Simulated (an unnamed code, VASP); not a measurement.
**BP: VASP beside the unnamed code**

Aim: how closely do two programs agree when they are given the same cell, functional and k mesh? The structure shown comes from an earlier run, which isn't shown and may have moved the atoms alone.

Main program and level: unnamed code; plane waves, with VASP 6.6.1 beside it; LDA.

## Step 1: Set-up

Symmetry: F-43m, No. 216, cubic system. Conventional cell: a = 4.477 Å, b = 4.477 Å, c = 4.477 Å, α = 90.00°, β = 90.00°, γ = 90.00°. Nearest to B lie 4 P at 1.94 Å. Nearest to P lie 4 B at 1.94 Å. Farther neighbours are not listed.

## Step 2: unnamed code: elastic constants, LDA

Unnamed-code runs on norm-conserving files, of PseudoDojo where its log says so.

Elastic constants are differences of stresses under small strains, so they test the stress and the mesh.

The input, input.yaml:

```yaml
crystal:
  lattice:
    - [-2.2385268538, 0.0, 2.2385268538]
    - [0.0, 2.2385268538, 2.2385268538]
    - [-2.2385268538, 2.2385268538, 0.0]
  atoms:
    - { symbol: B, position: [0.0, 0.0, 0.0] }
    - { symbol: P, position: [0.25, 0.25, 0.25] }
kpoints:
  mp_grid: { grid: [12, 12, 12] }
hamiltonian:
  xc: lda
  pseudopotentials: { kind: nc, accuracy: standard }
scf:
  occupations: { method: fixed }
output:
  forces: true
  stress: true
  eigenvalues: true
elastic:
  mode: relaxed_ion
```

Run with:

```console
$ dft run input.yaml --threads 2 --pin off --max-ram 4096MiB --backend cpu --events-out ev --progress --plain --runs-dir out
```

Output:

```text
Engine: dft, aarch64-unknown-linux-gnu
Pseudopotentials: kind: nc
Pseudopotential: B, nc, valence charge 3, recommended cutoff 1034.032677 eV (normal), B.nc.paw (PseudoDojo's, or run here from an input of PseudoDojo's; its table is named by hamiltonian.pseudopotentials.accuracy)
Pseudopotential: P, nc, valence charge 5, recommended cutoff 653.07327 eV (normal), P.nc.paw (PseudoDojo's, or run here from an input of PseudoDojo's; its table is named by hamiltonian.pseudopotentials.accuracy)
Functional definition: SPW92
  exchange = slater_x
  correlation = pw_c
Crystal: 2 atoms, lattice volume = 22.435 Å³
Basis set: ecut = 1034.032677 eV, 1687 PW (Γ)
Bands: 8, of which v1, the nominal top of the filled ones, is band 4 counted from 1 (3 counted from 0)
Symmetry: 24 space group operations
Space group: F-43m (ITA 216), of the structure as read, at distance tolerance 2.8e-5 Å
k-points: 72 of 1728 (time reversal used)
Non-local potential: B, projectors of the file, l = 0: 2, l = 1: 2
Non-local potential: P, projectors of the file, l = 0: 2, l = 1: 2, l = 2: 2
Initial density: superposition of atomic densities (chi_scale 0.1, normalization cell, long waves kept (reshape's long-wave potential 0.00 eV rms))
Initial wavefunctions: pseudopotential atomic-orbital guess
Functional: x = slater, c = lda
SCF iter   1: F=—  HF=-271.551397 eV  |F-HF|=—  |Δ(HF+E_count)|=         —  Δρ=1.01e-1  dr2=2.59e0  ethr=3.10e-3  ⟨swp⟩=4.2  Hψ=4185  notcnv=0  defer=119
preconditioner: auto → none  [insulator: Δε(μ)=2.050 eV  Ē_g=13.214 eV  n_scr=0 (ndim 8)  ℏωp=22.2 eV  f_vac=0.000  ε∞_Penn≈3.8]
SCF iter   2: F=—  HF=-270.695419 eV  |F-HF|=—  |Δ(HF+E_count)|=   8.56e-1  Δρ=3.10e-2  dr2=1.61e-1  ethr=3.10e-3  ⟨swp⟩=3.1  Hψ=1736  notcnv=0  defer=122
SCF iter   3: F=—  HF=-270.649029 eV  |F-HF|=—  |Δ(HF+E_count)|=   4.64e-2  Δρ=1.19e-2  dr2=1.90e-2  ethr=2.01e-3  ⟨swp⟩=3.0  Hψ=1013  notcnv=0  defer=133
SCF iter   4: F=—  HF=-270.644272 eV  |F-HF|=—  |Δ(HF+E_count)|=   4.76e-3  Δρ=1.55e-3  dr2=2.36e-4  ethr=2.37e-4  ⟨swp⟩=3.1  Hψ=960  notcnv=0  defer=136
SCF iter   5: F=—  HF=-270.644250 eV  |F-HF|=—  |Δ(HF+E_count)|=   2.20e-5  Δρ=7.60e-5  dr2=7.54e-7  ethr=2.95e-6  ⟨swp⟩=1.7  Hψ=671  notcnv=0  defer=136
SCF iter   6: F=—  HF=-270.644251 eV  |F-HF|=—  |Δ(HF+E_count)|=   1.26e-6  Δρ=1.00e-5  dr2=1.02e-8  ethr=9.43e-9  ⟨swp⟩=2.6  Hψ=841  notcnv=0  defer=65
SCF iter   7: F=—  HF=-270.644251 eV  |F-HF|=—  |Δ(HF+E_count)|=   1.00e-9  Δρ=9.67e-7  dr2=2.68e-10  ethr=1.27e-10  ⟨swp⟩=2.5  Hψ=868  notcnv=0  defer=64
SCF iter   8: F=—  HF=-270.644251 eV  |F-HF|=—  |Δ(HF+E_count)|=  1.09e-10  Δρ=1.11e-7  dr2=2.93e-12  ethr=3.35e-12  ⟨swp⟩=2.2  Hψ=866  notcnv=0  defer=64
SCF iter   9: F=-270.644251 eV  HF=-270.644251 eV  |F-HF|=5.68e-14  |Δ(HF+E_count)|=  1.08e-12  Δρ=1.29e-8  dr2=3.67e-14  ethr=1.00e-12  ⟨swp⟩=7.4  Hψ=3944  notcnv=0
SCF 1 converged in 9 iterations: F = -270.644251 eV  dr2 = 3.67e-14
Crystal: 2 atoms, lattice volume = 22.345 Å³
Symmetry: 8 space group operations
k-points: 163 of 1728 (time reversal used)
Initial density: handed on by an earlier stage of this run
Initial wavefunctions: those handed on with the density
iter 1 solved again at ethr=2.39e-6 eV; its pass at ethr=3.10e-3 eV (dr2=1.91e-4 eV) is discarded
SCF iter   1: F=—  HF=-270.643236 eV  |F-HF|=—  |Δ(HF+E_count)|=         —  Δρ=8.33e-4  dr2=1.93e-4  ethr=2.39e-6  ⟨swp⟩=3.0  Hψ=10014  notcnv=0  defer=323
preconditioner: auto → none  [insulator: Δε(μ)=1.089 eV  Ē_g=13.050 eV  n_scr=0 (ndim 8)  ℏωp=22.2 eV  f_vac=0.000  ε∞_Penn≈3.9]
SCF iter   2: F=—  HF=-270.643173 eV  |F-HF|=—  |Δ(HF+E_count)|=   6.32e-5  Δρ=2.05e-4  dr2=8.89e-6  ethr=2.39e-6  ⟨swp⟩=2.2  Hψ=1928  notcnv=0  defer=259
SCF iter   3: F=—  HF=-270.643170 eV  |F-HF|=—  |Δ(HF+E_count)|=   2.68e-6  Δρ=7.76e-5  dr2=1.00e-6  ethr=1.11e-7  ⟨swp⟩=2.1  Hψ=1956  notcnv=0  defer=37
SCF iter   4: F=—  HF=-270.643170 eV  |F-HF|=—  |Δ(HF+E_count)|=   2.85e-7  Δρ=1.35e-5  dr2=1.61e-8  ethr=1.25e-8  ⟨swp⟩=2.0  Hψ=1956  notcnv=0
SCF iter   5: F=—  HF=-270.643170 eV  |F-HF|=—  |Δ(HF+E_count)|=   5.06e-9  Δρ=4.49e-7  dr2=4.29e-11  ethr=2.02e-10  ⟨swp⟩=1.0  Hψ=1304  notcnv=0
SCF iter   6: F=—  HF=-270.643170 eV  |F-HF|=—  |Δ(HF+E_count)|=  1.36e-11  Δρ=8.63e-8  dr2=9.09e-13  ethr=5.36e-13 (applied; sched 1.00e-12)  ⟨swp⟩=2.1  Hψ=1968  notcnv=0
SCF iter   7: F=-270.643170 eV  HF=-270.643170 eV  |F-HF|=1.71e-13  |Δ(HF+E_count)|=    0.00e0  Δρ=9.51e-9  dr2=2.27e-14  ethr=1.00e-12  ⟨swp⟩=5.1  Hψ=4408  notcnv=0
SCF 2 converged in 7 iterations: F = -270.643170 eV  dr2 = 2.27e-14
Crystal: 2 atoms, lattice volume = 22.524 Å³
iter 1 solved again at ethr=8.03e-11 eV; its pass at ethr=3.10e-3 eV (dr2=6.42e-9 eV) is discarded
SCF iter   1: F=—  HF=-270.644520 eV  |F-HF|=—  |Δ(HF+E_count)|=         —  Δρ=6.23e-6  dr2=8.43e-9  ethr=8.03e-11  ⟨swp⟩=3.0  Hψ=10052  notcnv=0  defer=174
[...]
SCF 13 converged in 7 iterations: F = -270.644190 eV  dr2 = 4.25e-14
relax step   1: F+E_penalty+E_count = -270.64419039 eV  Δ(F+E_penalty+E_count) = +0.000e0 eV  max|allowed force component| = 1.690e-2 eV/Å  Δτ_max = 0.0000 Å  (7 SCF iters, accepted)
[...]
relax step   2: F+E_penalty+E_count = -270.64419748 eV  Δ(F+E_penalty+E_count) = -7.087e-6 eV  max|allowed force component| = 1.123e-9 eV/Å  Δτ_max = 0.0004 Å  (6 SCF iters, accepted)
[...]
relax step   1: F+E_penalty+E_count = -270.64400219 eV  Δ(F+E_penalty+E_count) = +0.000e0 eV  max|allowed force component| = 3.379e-2 eV/Å  Δτ_max = 0.0000 Å  (8 SCF iters, accepted)
[...]
relax step   2: F+E_penalty+E_count = -270.64403054 eV  Δ(F+E_penalty+E_count) = -2.835e-5 eV  max|allowed force component| = 6.348e-7 eV/Å  Δτ_max = 0.0008 Å  (6 SCF iters, accepted)
iter 1 solved again at ethr=1.00e-12 eV; its pass at ethr=3.10e-3 eV (dr2=9.47e-14 eV) is discarded
SCF iter   1: F=—  HF=-270.644031 eV  |F-HF|=—  |Δ(HF+E_count)|=         —  Δρ=3.76e-8  dr2=9.12e-14  ethr=1.00e-12  ⟨swp⟩=2.2  Hψ=16566  notcnv=0
SCF iter   2: F=-270.644031 eV  HF=-270.644031 eV  |F-HF|=1.14e-13  |Δ(HF+E_count)|=  5.68e-14  Δρ=1.84e-8  dr2=1.88e-14  ethr=1.00e-12  ⟨swp⟩=4.6  Hψ=7015  notcnv=0
SCF 18 converged in 2 iterations: F = -270.644031 eV  dr2 = 1.88e-14
SCF converged after 9 iterations
Free energy (F): -270.644251 eV
Harris-Foulkes:  -270.644251 eV  (|F-HF|=5.68e-14)
Internal energy: -270.644251 eV  (E = F + TS)
E sigma→0 (E₀):  -270.644251 eV
Fermi energy:    9.576396 eV
--- Per-component energies (eV) ---
  E_band       = 23.665148
  E_kinetic    = 129.137669
  E_local      = -65.133077  (includes V_loc(G=0)·N_el)
  E_nonlocal   = 29.225325
  E_hartree    = 16.605726
  E_xc         = -91.101969
  E_vxc        = -102.776220  (∫ρ·V_xc dr)
  E_ewald      = -289.377924
  E_smearing   = -0.000000  (= −TS)
  E_closure    = -0.000000  (closes the sum)
  Σ components = -270.644251   (vs F -270.644251, Δ=0.00e0)
--- Forces (eV/Å), atoms counted from 1 ---
  atom   1  B     -0.00000000    -0.00000000     0.00000000
  atom   2  P      0.00000000     0.00000000     0.00000000
  max |Σ_I F_I| component: 8.33e-17 eV/Å
--- Stress (GPa, compression-positive) ---
        1.203834      -0.000000       0.000000
       -0.000000       1.203834       0.000000
        0.000000       0.000000       1.203834
  P = ⅓ Tr σ = 1.2038 GPa (12.038 kbar)
--- Band table (eV; the first three rows and the last of 72) ---
  k-point 0: bands = ["-6.1829", "9.5764", "9.5764", "9.5764", "13.0300", "13.0300", "13.0300", "17.5412"]
  k-point 1: bands = ["-6.0536", "8.6044", "9.3566", "9.3566", "13.3334", "13.3334", "13.3980", "17.8746"]
  k-point 2: bands = ["-5.6688", "6.6933", "8.8942", "8.8942", "13.7175", "13.9532", "13.9532", "18.6722"]
  k-point 71: bands = ["-0.8286", "1.4755", "3.6609", "3.8563", "14.8209", "16.3431", "16.9891", "17.2658"]
--- Elastic constants: 2 strain directions × 4 members + reference (group order 24) ---
  dense FFT box of the reference and of every strained cell: 36×36×36
  strains applied: 11, 23; error gains: componentwise 1.00 (the most a stress slope's error grows in a printed constant), spectral 1.73 (1 for all six strains in a standard setting)
  C = ∂σ_k/∂η_j (tension-positive GPa; Voigt order 11 22 33 23 13 12):
       363.945     86.856     86.856     -0.000      0.000      0.000
        86.856    363.945     86.856     -0.000      0.000      0.000
        86.856     86.856    363.945     -0.000      0.000      0.000
        -0.000      0.000      0.000    197.876     -0.000     -0.000
        -0.000     -0.000      0.000      0.000    197.876     -0.000
        -0.000      0.000      0.000      0.000     -0.000    197.876
  reference stress σ⁰ (GPa):     -1.204     -1.204     -1.204     -0.000     -0.000      0.000
  C* (energy form; C + prestress term) asymmetry max|C*_kj − C*_jk| = 2.842e-14 GPa — a small one proves nothing (zero by symmetry where the batch's group is 432, −43m or m−3m); a large one is finite-difference/SCF noise where every solve meets its electron count
  moduli (Voigt/Reuss/Hill, GPa): K = 179.22/179.22/179.22   G = 174.14/168.94/171.54   E = 390.14   ν = 0.137
  mechanically stable: yes (min eigenvalue of sym C = 197.88 GPa)
  strain η (Voigt 11):  stress-route row diagonal C_11 = 363.95 GPa, energy-path curvature d²(F+E_count+ΔE)/dδ²/Ω₀ = 363.95 GPa
    cells at ±δ against ±2δ: C21 86.86 and 86.86 GPa, apart by 0.00 % of the column's largest entry
         δ    σ_11 (GPa)             F (eV)   n_scf  n_hpsi   n_pw
    -4.000e-3      -2.6658        -270.6431702       7   24929   1708   relax 0 steps, max|allowed force component| 2.08e-17 eV/Å
    -2.000e-3      -1.9333        -270.6438136       3   18535   1714   relax 0 steps, max|allowed force component| 3.14e-16 eV/Å
     2.000e-3      -0.4775        -270.6444883       3   18417   1721   relax 0 steps, max|allowed force component| 3.17e-16 eV/Å
     4.000e-3       0.2458        -270.6445196       5   22227   1721   relax 0 steps, max|allowed force component| 2.08e-17 eV/Å
  strain η (Voigt 23):  stress-route row diagonal C_44 = 197.88 GPa, energy-path curvature d²(F+E_count+ΔE)/dδ²/Ω₀ = 198.47 GPa
    cells at ±δ against ±2δ: C44 197.87 and 197.87 GPa, apart by 0.00 % of the column's largest entry
         δ    σ_23 (GPa)             F (eV)   n_scf  n_hpsi   n_pw
    -4.000e-3      -0.7915        -270.6440305       2   25958   1715   relax 3 steps, max|allowed force component| 1.42e-8 eV/Å
    -2.000e-3      -0.3957        -270.6441975       2   26068   1717   relax 2 steps, max|allowed force component| 4.41e-7 eV/Å
     2.000e-3       0.3957        -270.6441975       2   26089   1717   relax 2 steps, max|allowed force component| 1.12e-9 eV/Å
     4.000e-3       0.7915        -270.6440305       2   25958   1715   relax 2 steps, max|allowed force component| 6.35e-7 eV/Å
```

Run time: 88 s. Hardware: 2 threads of Arm Neoverse V2, shared host; peak memory 0.46 GiB.

[end of part 1 of 2]

[Lines on the potential files, build, host, timing and source positions are cut from VASP's logs without a mark.]

[Logs are printed without paths, hosts, clocks, repeated set-up lines and the standing remarks that a program may print on its own settings, such as how far it seeks lower states.]

[Hosts, paths, dates, database ids (printed as entryN), source tags and the programs' standing remarks are cut or masked in the printed files.]

[VASP runs that did not converge can be left out without a line of their own.]
